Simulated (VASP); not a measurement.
# B18HN18 (a cell with a defect) in VASP: notebook

The runs below take B18HN18 (a cell with a defect) through single point, with PBE.

Everything below comes from runs of VASP 6.6.1. Logs are shortened: lines on timing, memory, paths and dates and some standing lists are left out, and cuts for length are marked.

## Step 1: The cell of the first run

The cell holds a defect, 37 atoms: a = 7.465 Å, b = 7.465 Å, c = 6.495 Å, α = 90.00°, β = 90.00°, γ = 120.00°.

## Step 2: Single point, PBE

Contents of INCAR:

```
SYSTEM = B18HN18
PREC = Accurate ; ENCUT = 520
EDIFF = 1E-6 ; ISMEAR = -1
SIGMA = 0.01 ; LREAL = Auto
LASPH = .TRUE. ; NELM = 120
ALGO = Normal ; ISIF = 2
LWAVE = .FALSE. ; LCHARG = .FALSE.
GGA = PE ; NBANDS = 96
NELECT = 144.0 ; GGA_COMPAT = .FALSE.
```

Contents of KPOINTS:

```
Automatic mesh
0
Gamma
  1 1 1
  0.25 0.25 0.25
```

Contents of POSCAR:

```
B18HN18
1.0
    7.4650312800      0.0000000000      0.0000000000
   -3.7325156400      6.4649067300      0.0000000000
    0.0000000000      0.0000000000      6.4954828800
B N H
18 18 1
Direct
    0.0494806884      0.1941775887      0.2469694755
    0.2785847358      0.1299053544      0.7519588751
    0.0495961582      0.5279899839      0.2468364600
    0.2703266769      0.4594839685      0.7451034957
    0.0502686894      0.8614193882      0.2493198781
    0.2788683602      0.7977617026      0.7498267781
    0.3826648387      0.1937138542      0.2478419280
    0.6133699797      0.1308838681      0.7554851719
    0.3816370155      0.5277537856      0.2363133009
    0.6169479508      0.4594972710      0.7498980584
    0.3828263267      0.8615207044      0.2440135752
    0.6164817670      0.8052080590      0.7380832324
    0.7165415094      0.1945293339      0.2479150557
    0.9450506037      0.1309683241      0.7541544009
    0.7178012511      0.5283647766      0.2457233788
    0.9454270528      0.4632303489      0.7593216842
    0.7171701334      0.8619156057      0.2427613203
    0.9464255315      0.7979190134      0.7519493301
    0.1678906401      0.2412327146      0.7526173327
    0.1605791251      0.0838649377      0.2488215318
    0.1684248670      0.5749601897      0.7543433014
    0.1600056581      0.4168655655      0.2434253202
    0.1685258282      0.9081600470      0.7508801255
    0.1605260995      0.7503752494      0.2479826411
    0.5021049849      0.2411907960      0.7559467234
    0.4937415179      0.0837783162      0.2475708165
    0.5016740657      0.5733587745      0.7034868823
    0.4938087670      0.4177967468      0.2453249480
    0.5019610097      0.9082511543      0.7471763208
    0.4938161457      0.7502795017      0.2369034032
    0.8351909935      0.2416546851      0.7566659925
    0.8270550638      0.0836974179      0.2473381933
    0.8352782204      0.5746915083      0.7581828928
    0.8270633840      0.4169981274      0.2491372897
    0.8350418034      0.9084482182      0.7493770810
    0.8272578955      0.7505356539      0.2476190038
    0.4988003757      0.5564125130      0.5425177874
```

Potentials or basis: VASP PAW PBE potentials, release 64 (B, N, H).

Started as:

```sh
$ cat potpaw_PBE.64/B/POTCAR potpaw_PBE.64/N/POTCAR potpaw_PBE.64/H/POTCAR > POTCAR
$ mpirun -np 1 vasp_std > vasp.out
```

OUTCAR:

```text
SYSTEM = B18HN18
   PREC = Accurate
   ENCUT = 520
   EDIFF = 1E-6
   ISMEAR = -1
   LREAL = Auto
   LASPH = .TRUE.
   NELM = 120
   ISIF = 2
   GGA = PE
   NELECT = 144.0

 ion  position               nearest neighbor table
   1  0.049  0.194  0.247-  20 1.43  32 1.44  22 1.44
   2  0.279  0.130  0.752-  23 1.43  19 1.44  25 1.45
   3  0.050  0.528  0.247-  22 1.43  24 1.44  34 1.44
   4  0.270  0.459  0.745-  21 1.41  19 1.41  27 1.52
   5  0.050  0.861  0.249-  24 1.43  20 1.44  36 1.44
   6  0.279  0.798  0.750-  23 1.43  21 1.44  29 1.44
[... 18 lines left out ...]
  25  0.502  0.241  0.756-  10 1.41   8 1.43   2 1.45
  26  0.494  0.084  0.248-   7 1.43  11 1.44  13 1.44
  27  0.502  0.573  0.703-  37 1.05  10 1.51  12 1.52   4 1.52
  28  0.494  0.418  0.245-   9 1.44  15 1.45   7 1.45
  29  0.502  0.908  0.747-  12 1.41   8 1.44   6 1.44
  30  0.494  0.750  0.237-  11 1.44   9 1.44  17 1.44
  31  0.835  0.242  0.757-  14 1.43  16 1.43   8 1.43
  32  0.827  0.084  0.247-  13 1.43  17 1.43   1 1.44
  33  0.835  0.575  0.758-  10 1.41  16 1.43  18 1.44
  34  0.827  0.417  0.249-  15 1.43  13 1.44   3 1.44
  35  0.835  0.908  0.749-  12 1.42  18 1.43  14 1.44
  36  0.827  0.751  0.248-  17 1.43  15 1.44   5 1.44
  37  0.499  0.556  0.543-  27 1.05

  LATTYP: Found a hexagonal cell.
 ALAT       =     7.4650312800
 C/A-ratio  =     0.8701213212

  Lattice vectors:

 A1 = (   7.4650312800,   0.0000000000,   0.0000000000)
 A2 = (  -3.7325156400,   6.4649067300,   0.0000000000)
 A3 = (   0.0000000000,   0.0000000000,   6.4954828800)

Analysis of symmetry for initial positions (statically):
=====================================================================
 Subroutine PRICEL returns:
 Original cell was already a primitive cell.

 Routine SETGRP: Setting up the symmetry group for a
 hexagonal supercell.

 Subroutine GETGRP returns: Found  1 space group operations
 (whereof  1 operations were pure point group operations)
 out of a pool of 24 trial point group operations.

The static configuration has the point symmetry C_1 .

Analysis of symmetry for dynamics (positions and initial velocities):
=====================================================================
 Subroutine PRICEL returns:
 Original cell was already a primitive cell.

 Routine SETGRP: Setting up the symmetry group for a
 hexagonal supercell.

 Subroutine GETGRP returns: Found  1 space group operations
 (whereof  1 operations were pure point group operations)
 out of a pool of 24 trial point group operations.

The dynamic configuration has the point symmetry C_1 .

 Subroutine INISYM returns: Found  1 space group operations
 (whereof  1 operations are pure point group operations),
 and found     1 'primitive' translations

----------------------------------------------------------------------------------------

                                     Primitive cell

  volume of cell :     313.4768

  direct lattice vectors                    reciprocal lattice vectors
     7.465031280  0.000000000  0.000000000     0.133957912  0.077340636  0.000000000
    -3.732515640  6.464906730  0.000000000     0.000000000  0.154681273  0.000000000
     0.000000000  0.000000000  6.495482880     0.000000000  0.000000000  0.153953142

  length of vectors
     7.465031280  7.465031281  6.495482880     0.154681273  0.154681273  0.153953142

  position of ions in fractional coordinates (direct lattice)
     0.049480688  0.194177589  0.246969476
     0.278584736  0.129905354  0.751958875
     0.049596158  0.527989984  0.246836460
     0.270326677  0.459483969  0.745103496
     0.050268689  0.861419388  0.249319878
     0.278868360  0.797761703  0.749826778
[... 29 lines left out ...]
     0.827257895  0.750535654  0.247619004
     0.498800376  0.556412513  0.542517787

  ion indices of the primitive-cell ions
   primitive index   ion index
                 1           1
                 2           2
                 3           3
                 4           4
                 5           5
                 6           6
[... 29 lines left out ...]
                36          36
                37          37

----------------------------------------------------------------------------------------

 KPOINTS: Automatic mesh

Automatic generation of k-mesh.
 Grid dimensions read from file:
 generate k-points for:    1    1    1

 Generating k-lattice:

  Cartesian coordinates                     Fractional coordinates (reciprocal lattice)
     0.133957912  0.077340636  0.000000000     1.000000000  0.000000000  0.000000000
     0.000000000  0.154681273  0.000000000     0.000000000  1.000000000  0.000000000
     0.000000000  0.000000000  0.153953142     0.000000000  0.000000000  1.000000000

  Length of vectors
     0.154681273  0.154681273  0.153953142

  Shift w.r.t. Gamma in fractional coordinates (k-lattice)
     0.250000000  0.250000000  0.250000000

 Subroutine IBZKPT returns following result:
[... 55 lines left out ...]
   GGA     = PE    functional components
   LHFCALC =     F    Hartree Fock is set to
   AEXX    =    0.0000 exact exchange contribution
   IVDW    =     0    specifies the selected vdW correction
   LEPSILON=     F    determine dielectric tensor
   LRPA    =     F    only Hartree local field effects (RPA)
 non-spin polarized calculation
  energy-cutoff  :      520.00
  volume of cell :      313.48
 maximum number of plane-waves:      8452
   NGX = 27   NGY = 27   NGZ = 25

 number of electron     144.0000000 magnetization

 Free energy of the ion-electron system (eV)
  ---------------------------------------------------
  ext. energy  EPLUGINS =         0.00000000
  ---------------------------------------------------
  free energy    TOTEN  =      -323.07829913 eV

  energy without entropy =     -323.07829913  energy(sigma->0) =     -323.07829913

 E-fermi :   2.7821     XC(G=0): -10.2606

 val. band max:        2.5033946140   @ k =   0.2500   0.5000   0.2500
 cond. band min:       6.4616846316   @ k =   0.2500   0.5000   0.2500
 fundamental gap:      3.9582900176
 Fermi energy:         2.7820862396

 k-point     1 :       0.2500    0.2500    0.2500
  band No.  band energies     occupation
      1     -15.7869      2.00000
      2     -14.8214      2.00000
      3     -14.5201      2.00000
      4     -14.4400      2.00000
      5     -13.9574      2.00000
      6     -13.8784      2.00000
[... 76 lines left out ...]
     83       9.2206      0.00000
     84       9.7410      0.00000

 k-point     2 :      -0.2500    0.5000    0.2500
  band No.  band energies     occupation
      1     -15.7871      2.00000
      2     -14.8226      2.00000
      3     -14.5192      2.00000
      4     -14.4407      2.00000
      5     -13.9601      2.00000
      6     -13.8750      2.00000
[... 76 lines left out ...]
     83       9.0861      0.00000
     84       9.7950      0.00000

 k-point     3 :       0.5000    0.2500    0.2500
  band No.  band energies     occupation
      1     -15.7873      2.00000
      2     -14.8226      2.00000
      3     -14.5185      2.00000
      4     -14.4405      2.00000
      5     -13.9575      2.00000
      6     -13.8785      2.00000
[... 76 lines left out ...]
     83       9.2603      0.00000
     84       9.7037      0.00000

 k-point     4 :      -0.2500   -0.2500    0.2500
  band No.  band energies     occupation
      1     -15.7869      2.00000
      2     -14.8212      2.00000
      3     -14.5200      2.00000
      4     -14.4398      2.00000
      5     -13.9586      2.00000
      6     -13.8783      2.00000
[... 76 lines left out ...]
     83       9.2528      0.00000
     84       9.7431      0.00000

 k-point     5 :       0.2500    0.5000    0.2500
  band No.  band energies     occupation
      1     -15.7872      2.00000
      2     -14.8221      2.00000
      3     -14.5190      2.00000
      4     -14.4404      2.00000
      5     -13.9626      2.00000
      6     -13.8749      2.00000
[... 76 lines left out ...]
     83       9.0900      0.00000
     84       9.8143      0.00000

 k-point     6 :       0.5000   -0.2500    0.2500
  band No.  band energies     occupation
      1     -15.7874      2.00000
      2     -14.8223      2.00000
      3     -14.5185      2.00000
      4     -14.4404      2.00000
      5     -13.9587      2.00000
      6     -13.8783      2.00000
[... 76 lines left out ...]
     83       9.2747      0.00000
     84       9.7440      0.00000
 [bands above 84 left out]

------------------------ aborting loop because EDIFF is reached ----------------------------------------

  FORCE on cell =-STRESS in cart. coord.  units (eV):
  Direction    XX          YY          ZZ          XY          YZ          ZX
  --------------------------------------------------------------------------------------
  -------------------------------------------------------------------------------------
  Total       17.1657696     16.3990833     -0.6015992     -1.5770936     -0.4016879      0.3774050
  in kB       87.7341199     83.8155918     -3.0747688     -8.0605136     -2.0530240      1.9289143
  external PRESSURE =      56.1583143 kB  Pullay stress =       0.0000000 kB

 VOLUME and BASIS-vectors are now :
 -----------------------------------------------------------------------------
  energy-cutoff  :      520.00
  volume of cell :      313.48
      direct lattice vectors                 reciprocal lattice vectors
     7.465031280  0.000000000  0.000000000     0.133957912  0.077340636  0.000000000
    -3.732515640  6.464906730  0.000000000     0.000000000  0.154681273  0.000000000
     0.000000000  0.000000000  6.495482880     0.000000000  0.000000000  0.153953142

 POSITION                                       TOTAL-FORCE (eV/Angst)
 -----------------------------------------------------------------------------------
     -0.35540      1.25534      1.60419        -0.178684      0.118996     -0.001049
      1.59477      0.83983      4.88434         0.202043     -0.101619     -0.009046
     -1.60049      3.41341      1.60332        -0.187675      0.105513      0.010176
      0.30297      2.97052      4.83981         0.175319     -0.044749     -0.018397
     -2.84000      5.56900      1.61945        -0.183340      0.104535     -0.007846
     -0.89590      5.15746      4.87049         0.169296     -0.110395     -0.009297
[... 29 lines left out ...]
      3.37412      4.85214      1.60840         0.175413     -0.117641     -0.010274
      1.64674      3.59715      3.52392        -0.011007      0.156767     -0.098932
 -----------------------------------------------------------------------------------
    total drift:                               -0.005075      0.001155     -0.002457

  FREE ENERGIE OF THE ION-ELECTRON SYSTEM (eV)
  ---------------------------------------------------
  free  energy   TOTEN  =      -323.0782991266 eV

  energy  without entropy=     -323.0782991266  energy(sigma->0) =     -323.07829913
```

It took 3.4 min on 1 thread of Intel Xeon 6975P-C (Granite Rapids), shared host; peak memory 0.42 GiB.

Results:

| Item | Value |
| --- | --- |
| Free energy | -323.0783 eV |
| Largest force | 0.263 eV/Å |

Forces on the atoms (eV/Å):
```
B   -0.179  0.119 -0.001
B    0.202 -0.102 -0.009
B   -0.188  0.106  0.010
B    0.175 -0.045 -0.018
B   -0.183  0.105 -0.008
B    0.169 -0.110 -0.009
B   -0.168  0.103 -0.003
B    0.187 -0.133 -0.025
B   -0.177  0.100 -0.012
B    0.118 -0.081  0.053
B   -0.188  0.112  0.020
B    0.147 -0.095 -0.001
B   -0.189  0.105  0.000
B    0.165 -0.094  0.030
B   -0.176  0.100  0.004
B    0.203 -0.091 -0.025
B   -0.162  0.100  0.002
B    0.191 -0.153  0.005
N   -0.149  0.087  0.021
N    0.179 -0.128 -0.012
N   -0.183  0.039  0.000
N    0.178 -0.125 -0.006
N   -0.223  0.140  0.002
N    0.189 -0.116 -0.023
N   -0.225  0.091 -0.015
N    0.175 -0.120 -0.009
N   -0.098  0.022  0.048
N    0.168 -0.114  0.025
N   -0.129  0.149  0.026
N    0.164 -0.124  0.058
N   -0.174  0.096  0.005
N    0.174 -0.121 -0.004
N   -0.169  0.171 -0.016
N    0.180 -0.113 -0.017
N   -0.168  0.081  0.010
N    0.175 -0.118 -0.010
H   -0.011  0.157 -0.099
```

Levels at points of the mesh, in eV from the Fermi level:
```csv
k point,band 69,band 70,band 71,band 72,band 73,band 74,band 75,band 76
"(0.25, 0.25, 0.25)",-0.85,-0.75,-0.61,-0.48,3.75,4.18,4.48,4.92
```

Caveat: the k points lie up to 0.97 Å⁻¹ apart; the cell carries a net charge on a neutralising background, which shifts energy and pressure; the cell is charged against a uniform background, so pressure and absolute levels hang on convention.

## Step 3: Single point, PBE

Contents of INCAR:

```
SYSTEM = B18HN18
ALGO = Normal
EDIFF = 1E-6
ENCUT = 520
GGA = PE
GGA_COMPAT = .False.
ISIF = 2
ISMEAR = -1
LASPH = .True.
LCHARG = .True.
LELF = .True.
LREAL = Auto
LVHAR = .True.
LWAVE = .False.
NBANDS = 96
NELECT = 146.0
NELM = 120
PREC = Accurate
SIGMA = 0.01
```

KPOINTS is that of step 2.

Contents of POSCAR:

```
B18HN18
1.0
    7.4650312800      0.0000000000      0.0000000000
   -3.7325156400      6.4649067300      0.0000000000
    0.0000000000      0.0000000000      6.4954828800
B N H
18 18 1
Direct
    0.2506617651      0.2180306784      0.2322898894
    0.0788134460      0.1132755708      0.7527706701
    0.2500225613      0.5472583206      0.2309832891
    0.0789550245      0.4466488258      0.7516840688
    0.2509571759      0.8828043835      0.2492510611
    0.0783675398      0.7796811633      0.7553855642
    0.5857572970      0.2190098108      0.2461572187
    0.4118542483      0.1133615736      0.7543262126
    0.5787193852      0.5513649537      0.2979641446
    0.4143815609      0.4478358499      0.7657182833
    0.5861013776      0.8832732224      0.2344737148
    0.4117468022      0.7792794561      0.7525853105
    0.9171820117      0.2163418682      0.2333315364
    0.7446260701      0.1124638035      0.7518472591
    0.9143915463      0.5478657540      0.2462498985
    0.7451593117      0.4468424868      0.7726484840
    0.9153448279      0.8825216261      0.2364292276
    0.7448608045      0.7784664513      0.7727131443
   -0.0324546670      0.2236909302      0.7493093416
    0.3613525820      0.1054445220      0.2487353180
   -0.0319376502      0.5573164704      0.7566706111
    0.3570610616      0.4361886594      0.2193270349
   -0.0322464266      0.8905539152      0.7587745347
    0.3617733545      0.7715907140      0.2441476684
    0.3015801105      0.2244239647      0.7545214252
    0.6946778447      0.1063124386      0.2356274396
    0.3013422957      0.5571319356      0.7544595360
    0.6955151508      0.4378101832      0.2546161741
    0.3011293976      0.8905378284      0.7502224377
    0.6970355784      0.7757921668      0.2282686334
    0.6343966710      0.2237681161      0.7571591044
    1.0277614934      0.1055362480      0.2319955310
    0.6362779346      0.5570839844      0.7955813441
    1.0269050107      0.4386934133      0.2342538697
    0.6343248425      0.8896867720      0.7543539242
    1.0283092802      0.7722576997      0.2499604771
    0.5586573318      0.5603021283      0.4811460607
```

Potentials or basis: VASP PAW PBE potentials, release 64 (B, N, H).

Started as:

```sh
$ cat potpaw_PBE.64/B/POTCAR potpaw_PBE.64/N/POTCAR potpaw_PBE.64/H/POTCAR > POTCAR
$ mpirun -np 1 vasp_std > vasp.out
```

Wall time 6.7 min (1 thread of AMD EPYC 9R14 (Zen 4), shared host); peak memory 0.39 GiB.

It converged, with:

| Item | Value |
| --- | --- |
| Free energy | -313.3252 eV |
| Largest force | 0.293 eV/Å |

Forces on the atoms (eV/Å):
```
B   -0.162  0.086  0.004
B    0.188 -0.078 -0.024
B   -0.170  0.062 -0.007
B    0.201 -0.095  0.014
B   -0.166  0.076 -0.014
B    0.189 -0.087 -0.004
B   -0.236  0.063  0.006
B    0.190 -0.101 -0.017
B   -0.111  0.038 -0.005
B    0.175 -0.102  0.033
B   -0.138  0.108  0.021
B    0.199 -0.102  0.004
B   -0.191  0.102  0.005
B    0.190 -0.104  0.005
B   -0.188  0.142  0.022
B    0.186 -0.092 -0.037
B   -0.159  0.116 -0.015
B    0.171 -0.110  0.054
N   -0.174  0.109 -0.005
N    0.154 -0.056 -0.026
N   -0.193  0.083  0.032
N    0.124 -0.066 -0.002
N   -0.160  0.106 -0.015
N    0.153 -0.082  0.013
N   -0.178  0.101 -0.022
N    0.238 -0.171  0.010
N   -0.194  0.104 -0.004
N    0.111 -0.020 -0.037
N   -0.185  0.122 -0.009
N    0.109 -0.061  0.021
N   -0.179  0.106  0.004
N    0.176 -0.141 -0.033
N   -0.156  0.147  0.010
N    0.247 -0.110  0.003
N   -0.171  0.122  0.001
N    0.146 -0.105 -0.005
H   -0.032 -0.111  0.017
```

Levels at points of the mesh, in eV from the Fermi level:
| k point | band 71 | band 72 | band 73 | band 74 | band 75 | band 76 |
| --- | --- | --- | --- | --- | --- | --- |
| (0.25, 0.25, 0.25) | -1.87 | -1.71 | -0.28 | 2.73 | 3.04 | 3.11 |

Caveat: the k points lie up to 0.97 Å⁻¹ apart; the cell carries a net charge on a neutralising background, which shifts energy and pressure; the cell is charged against a uniform background, so pressure and absolute levels hang on convention.
